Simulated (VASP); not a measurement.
# MgBr2 (P-3m1) in VASP: further runs, part 2 of 2

VASP 6.6.1. The steps go on from the part before.

## 3. EvGW0 quasiparticle levels, PBE

Input file POSCAR:

```
MgBr2
1.0
    3.8100000000      0.0000000000      0.0000000000
   -1.9050000000      3.2995567884      0.0000000000
    0.0000000000      0.0000000000      6.2600000000
Br Mg
2 1
Direct
    0.6666666667      0.3333333333      0.7500000000
    0.3333333333      0.6666666667      0.2500000000
    0.0000000000      0.0000000000      0.0000000000
```

Input file INCAR.step1:

```
SYSTEM = MgBr2
ALGO = Fast
EDIFF = 1E-8
ENCUT = 450
GGA = PE
ISMEAR = 0
LASPH = .True.
LCHARG = .False.
LREAL = .False.
LWAVE = .True.
NELM = 100
PREC = Accurate
SIGMA = 0.01
```

Input file INCAR.step2:

```
SYSTEM = MgBr2
ALGO = Exact
EDIFF = 1E-8
ENCUT = 450
GGA = PE
ISMEAR = 0
ISTART = 1
LASPH = .True.
LCHARG = .False.
LOPTICS = .True.
LREAL = .False.
LWAVE = .True.
NBANDS = 242
NELM = 1
PREC = Accurate
SIGMA = 0.01
```

Input file INCAR.step3:

```
SYSTEM = MgBr2
ALGO = EVGW0
EDIFF = 1E-8
ENCUT = 450
ENCUTGW = 120
GGA = PE
ISMEAR = 0
ISTART = 1
LASPH = .True.
LCHARG = .False.
LREAL = .False.
LWAVE = .False.
NBANDS = 242
NBANDSGW = 16
NELMGW = 4
NOMEGA = 48
PREC = Accurate
PRECFOCK = Fast
SIGMA = 0.01
```

Input file KPOINTS:

```
k-points
0
Gamma
  3 3 2
  0 0 0
```

Potentials or basis: VASP PAW PBE potentials, release 64 (Br_GW, Mg_GW).

On the command line:

```console
$ cat potpaw_PBE.64/Br_GW/POTCAR potpaw_PBE.64/Mg_GW/POTCAR > POTCAR
$ cp INCAR.step1 INCAR
$ mpirun -np 1 vasp_std > vasp.out
$ cp INCAR.step2 INCAR
$ mpirun -np 1 vasp_std > vasp.out
$ cp INCAR.step3 INCAR
$ mpirun -np 1 vasp_std > vasp.out
```

OUTCAR:

```text
SYSTEM = MgBr2
   EDIFF = 1E-8
   ENCUT = 450
   ENCUTGW = 120
   GGA = PE
   ISMEAR = 0
   ISTART = 1
   LASPH = .True.
   LREAL = .False.
   NELMGW = 4
   PREC = Accurate
   PRECFOCK = Fast

 ion  position               nearest neighbor table
   1  0.667  0.333  0.750-
   2  0.333  0.667  0.250-
   3  0.000  0.000  0.000-

  LATTYP: Found a hexagonal cell.
 ALAT       =     3.8100000000
 C/A-ratio  =     1.6430446194

  Lattice vectors:

 A1 = (   3.8100000000,   0.0000000000,   0.0000000000)
 A2 = (  -1.9050000000,   3.2995567884,   0.0000000000)
 A3 = (   0.0000000000,   0.0000000000,   6.2600000000)

Analysis of symmetry for initial positions (statically):
=====================================================================
 Subroutine PRICEL returns:
 Original cell was already a primitive cell.

 Routine SETGRP: Setting up the symmetry group for a
 hexagonal supercell.

 Subroutine GETGRP returns: Found 12 space group operations
 (whereof 12 operations were pure point group operations)
 out of a pool of 24 trial point group operations.

The static configuration has the point symmetry D_3d.

Analysis of symmetry for dynamics (positions and initial velocities):
=====================================================================
 Subroutine PRICEL returns:
 Original cell was already a primitive cell.

 Routine SETGRP: Setting up the symmetry group for a
 hexagonal supercell.

 Subroutine GETGRP returns: Found 12 space group operations
 (whereof 12 operations were pure point group operations)
 out of a pool of 24 trial point group operations.

The dynamic configuration has the point symmetry D_3d.

 Subroutine INISYM returns: Found 12 space group operations
 (whereof 12 operations are pure point group operations),
 and found     1 'primitive' translations

----------------------------------------------------------------------------------------

                                     Primitive cell

  volume of cell :      78.6964

  direct lattice vectors                    reciprocal lattice vectors
     3.810000000  0.000000000  0.000000000     0.262467192  0.151535504  0.000000000
    -1.905000000  3.299556788  0.000000000     0.000000000  0.303071007  0.000000000
     0.000000000  0.000000000  6.260000000     0.000000000  0.000000000  0.159744409

  length of vectors
     3.810000000  3.810000000  6.260000000     0.303071007  0.303071007  0.159744409

  position of ions in fractional coordinates (direct lattice)
     0.666666667  0.333333333  0.750000000
     0.333333333  0.666666667  0.250000000
     0.000000000  0.000000000  0.000000000

  ion indices of the primitive-cell ions
   primitive index   ion index
                 1           1
                 2           2
                 3           3

----------------------------------------------------------------------------------------

 KPOINTS: k-points

Automatic generation of k-mesh.
 Grid dimensions read from file:
 generate k-points for:    3    3    2

 Generating k-lattice:

  Cartesian coordinates                     Fractional coordinates (reciprocal lattice)
     0.087489064  0.050511835  0.000000000     0.333333333  0.000000000  0.000000000
     0.000000000  0.101023669  0.000000000     0.000000000  0.333333333  0.000000000
     0.000000000  0.000000000  0.079872204     0.000000000  0.000000000  0.500000000

  Length of vectors
     0.101023669  0.101023669  0.079872204

  Shift w.r.t. Gamma in fractional coordinates (k-lattice)
     0.000000000  0.000000000  0.000000000

 Subroutine IBZKPT returns following result:
 ===========================================

 Found      6 irreducible k-points:

 Following reciprocal coordinates:
            Coordinates               Weight
  0.000000  0.000000  0.000000      1.000000
  0.333333  0.000000  0.000000      6.000000
  0.333333  0.333333  0.000000      2.000000
  0.000000  0.000000  0.500000      1.000000
  0.333333  0.000000  0.500000      6.000000
  0.333333  0.333333  0.500000      2.000000
   k-points           NKPTS =      6   k-points in BZ     NKDIM =     18   number of bands    NBANDS=    242
   number of dos      NEDOS =    301   number of ions     NIONS =      3
   total plane-waves  NPLWV =  37632
   dimension x,y,z NGX =    28 NGY =   28 NGZ =   48
   dimension x,y,z NGXF=    56 NGYF=   56 NGZF=   96
   ions per type =               2   1
   NGX,Y,Z   is equivalent  to a cutoff of  12.22, 12.22, 12.75 a.u.
   NGXF,Y,Z  is equivalent  to a cutoff of  24.44, 24.44, 25.49 a.u.
 SYSTEM =  MgBr2
   PREC   = accura    normal or accurate (medium, high low for compatibility)
   ISTART =      1    job   : 0-new  1-cont  2-samecut
   ICHARG =      0    charge: 1-file 2-atom 10-const
   ISPIN  =      1    spin polarized calculation?
   LNONCOLLINEAR =      F non collinear calculations
   LSORBIT =      F    spin-orbit coupling
   LASPH  =      T    aspherical Exc in radial PAW
   ENCUT  =  450.0 eV  33.07 Ry    5.75 a.u.   6.59  6.59 10.83*2*pi/ulx,y,z
   NELM   =     60;   NELMIN=  2; NELMDL=  0     # of ELM steps
   EDIFF  = 0.1E-07   stopping-criterion for ELM
   LREAL  =      F    real-space projection
   EDIFFG = 0.1E-06   stopping-criterion for IOM
   NSW    =      0    number of steps for IOM
   IBRION =     -1    ionic relax: 0-MD 1-quasi-New 2-CG
   NFREE  =      0    steps in history (QN), initial steepest desc. (CG)
   ISIF   =      0    stress and relaxation
   ISYM   =      3    0-nonsym 1-usesym 2-fastsym
   POTIM  = 0.5000    time-step for ionic-motion
   TEBEG  =    0.0;   TEEND  =   0.0 temperature during run
   PSTRESS=    0.0 pullay stress
   NELECT =      16.0000    total number of electrons
   NUPDOWN=      -1.0000    fix difference up-down
   EMIN   =  10.00;   EMAX   =-10.00  energy-range for DOS
   EFERMI =   0.00;   METHOD = LEGACY
   ISMEAR =     0;   SIGMA  =   0.01  broadening in eV -4-tet -1-fermi 0-gaus
   EFERMI_NEDOS =   21; number of points for ismear=-14 and -15
   IALGO  =     38    algorithm
   IMIX   =      4    mixing-type and parameters
     AMIX     =   0.40;   BMIX     =  1.00
     AMIX_MAG =   1.60;   BMIX_MAG =  1.00
  volume/ion in A,a.u.               =      26.23       177.02
  Fermi-wavevector in a.u.,A,eV,Ry     =   0.962638  1.819123 12.608148  0.926673
  Thomas-Fermi vector in A             =   2.092115
   LORBIT       =      0    0 simple, 1 ext, 2 COOP (PROOUT), +10 PAW based schemes
   GGA     = PE    functional components
   LHFCALC =     T    Hartree Fock is set to
   PRECFOCK=fast      Normal, Fast or Accurate (Low or Medium for compatibility)
   ENCUT4O =  -1.0   cutoff for four orbital integrals eV
   NKREDX  =     1    reduce k-point grid by
   NKREDY  =     1    reduce k-point grid by
   NKREDZ  =     1    reduce k-point grid by
   AEXX    =    1.0000 exact exchange contribution
   HFSCREEN=    0.0000 screening length (either q_TF or 0.3 A-1)
   HFSCREENC=   0.0000 screening length for correlation (either q_TF or 0.3 A-1)
   ENCUTFOCK=  -1.0 apply spherical cutoff to Coloumb kernel
   IVDW    =     0    specifies the selected vdW correction
   LEPSILON=     F    determine dielectric tensor
   LRPA    =     F    only Hartree local field effects (RPA)
   LRPAFORCE           =     F    calculate RPA forces
   ENCUTGW             = 120.0    cutoff for response function in eV
   ENCUTGWSOFT         =  96.0    soft cutoff for Coulomb kernel in GW response function in eV
   ENCUTLF             =  -1.0    cutoff for local field effects
   NELMGW              =     4    number of iterations in solving QP/BSE equation
   NELMHF              =     1    number of iterations in the inner HF iteration
   NKREDLFX            =     1    NKREDLFY  =   1   NKREDLFZ  =   1
 non-spin polarized calculation
 Gauss-broadening in eV      SIGMA  =   0.01
  energy-cutoff  :      450.00
  volume of cell :       78.70
 maximum number of plane-waves:      1737
 NGX is ok and might be reduce to    28
  NGX = 14; NGY = 14; NGZ = 24
   NGX = 13   NGY = 13   NGZ = 21
 maximum number of plane-waves:       245
 NGX is ok and might be reduce to    14

 QP shifts <psi_nk| G(iteration)W_0 |psi_nk>: iteration 1
 for sc-GW calculations column KS-energies equals QP-energies in previous step
 and V_xc(KS)=  KS-energies - (<T + V_ion + V_H > + <T+V_H+V_ion>^1  + <V_x>^1)

 k-point   1 :       0.0000    0.0000    0.0000
  band No.  KS-energies  QP-energies   sigma(KS)   V_xc(KS)     V^pw_x(r,r')   Z            occupation Imag(sigma)

      1     -13.4304     -14.6162     -15.1476     -13.5065     -21.9863       0.7226       2.0000       1.4428
      2     -12.7888     -13.8544     -15.5469     -14.0468     -22.2385       0.7104       2.0000       1.2928
      3      -3.1389      -4.7806     -12.9857     -10.8061     -15.5316       0.7532       2.0000       0.1360
      4      -0.0534      -1.5358     -14.8436     -12.9535     -16.7907       0.7843       2.0000       0.0902
      5      -0.0534      -1.5358     -14.8436     -12.9535     -16.7907       0.7843       2.0000       0.0902
      6       0.3338      -1.1116     -15.0208     -13.1911     -16.8946       0.7899       2.0000       0.0867
[... 8 lines left out ...]
     15      10.7004      11.4872      -7.7517      -8.7385      -3.6662       0.7973       0.0000      -0.1065
     16      11.9025      12.5297      -8.0705      -8.8796      -3.6722       0.7752       0.0000      -0.1644
[... 450 lines left out ...]
      1     -14.0979     -14.1176     -15.6713       1.5455     -22.3095       0.7056       2.0000       1.1958
      2     -14.0979     -14.1176     -15.6713       1.5455     -22.3095       0.7056       2.0000       1.1958
      3      -4.3950      -4.4053     -13.0299       8.6215     -15.4354       0.7633       2.0000       0.1231
      4      -4.3090      -4.3196     -13.2622       8.9393     -15.7244       0.7612       2.0000       0.1255
      5      -4.3090      -4.3196     -13.2622       8.9393     -15.7244       0.7612       2.0000       0.1255
      6      -3.7032      -3.7131     -13.5009       9.7848     -15.8151       0.7713       2.0000       0.1116
[... 8 lines left out ...]
     15      11.8453      11.8460      -8.0768      19.9230      -3.9019       0.7932       0.0000      -0.1105
     16      11.9985      11.9993      -7.7774      19.7770      -3.5229       0.7934       0.0000      -0.1189
```

Run time: 4.8 min. Hardware: 1 thread of Intel Xeon Platinum 8375C at 2.90GHz (Ice Lake), shared host; peak memory 0.72 GiB.

Results:

* Band gap on the k mesh, mean-field level: 4.23 eV, direct
* Quasiparticle gap: 6.73 eV
* Least direct quasiparticle gap: 6.73 eV

Quasiparticle gap after each update of the energies (eV): 6.35, 6.67, 6.72, 6.73

Caveat: the k mesh is coarse (spacing up to 0.63 Å⁻¹), so the values aren't converged; bands, screening cutoff and mesh are small and nothing is extrapolated, so the quasiparticle values aren't converged; the cell's inner coordinates are idealised or old, which leaves forces on the atoms; this functional lacks dispersion, which binds the layers, so the pressure and a relaxed spacing across them are unreliable.

## 4. For comparison

An earlier run on the cell as given: functional PBE; potentials or basis VASP PAW PBE potentials, release 64 (Br, Mg); cutoff 520 eV; k mesh 8 × 8 × 5; occupations fermi-dirac, width 0.05 eV; no spin polarisation.

- Pressure: 0.7 GPa
- Largest force: 0.360 eV/Å
- Band gap on the k mesh: 4.26 eV, direct
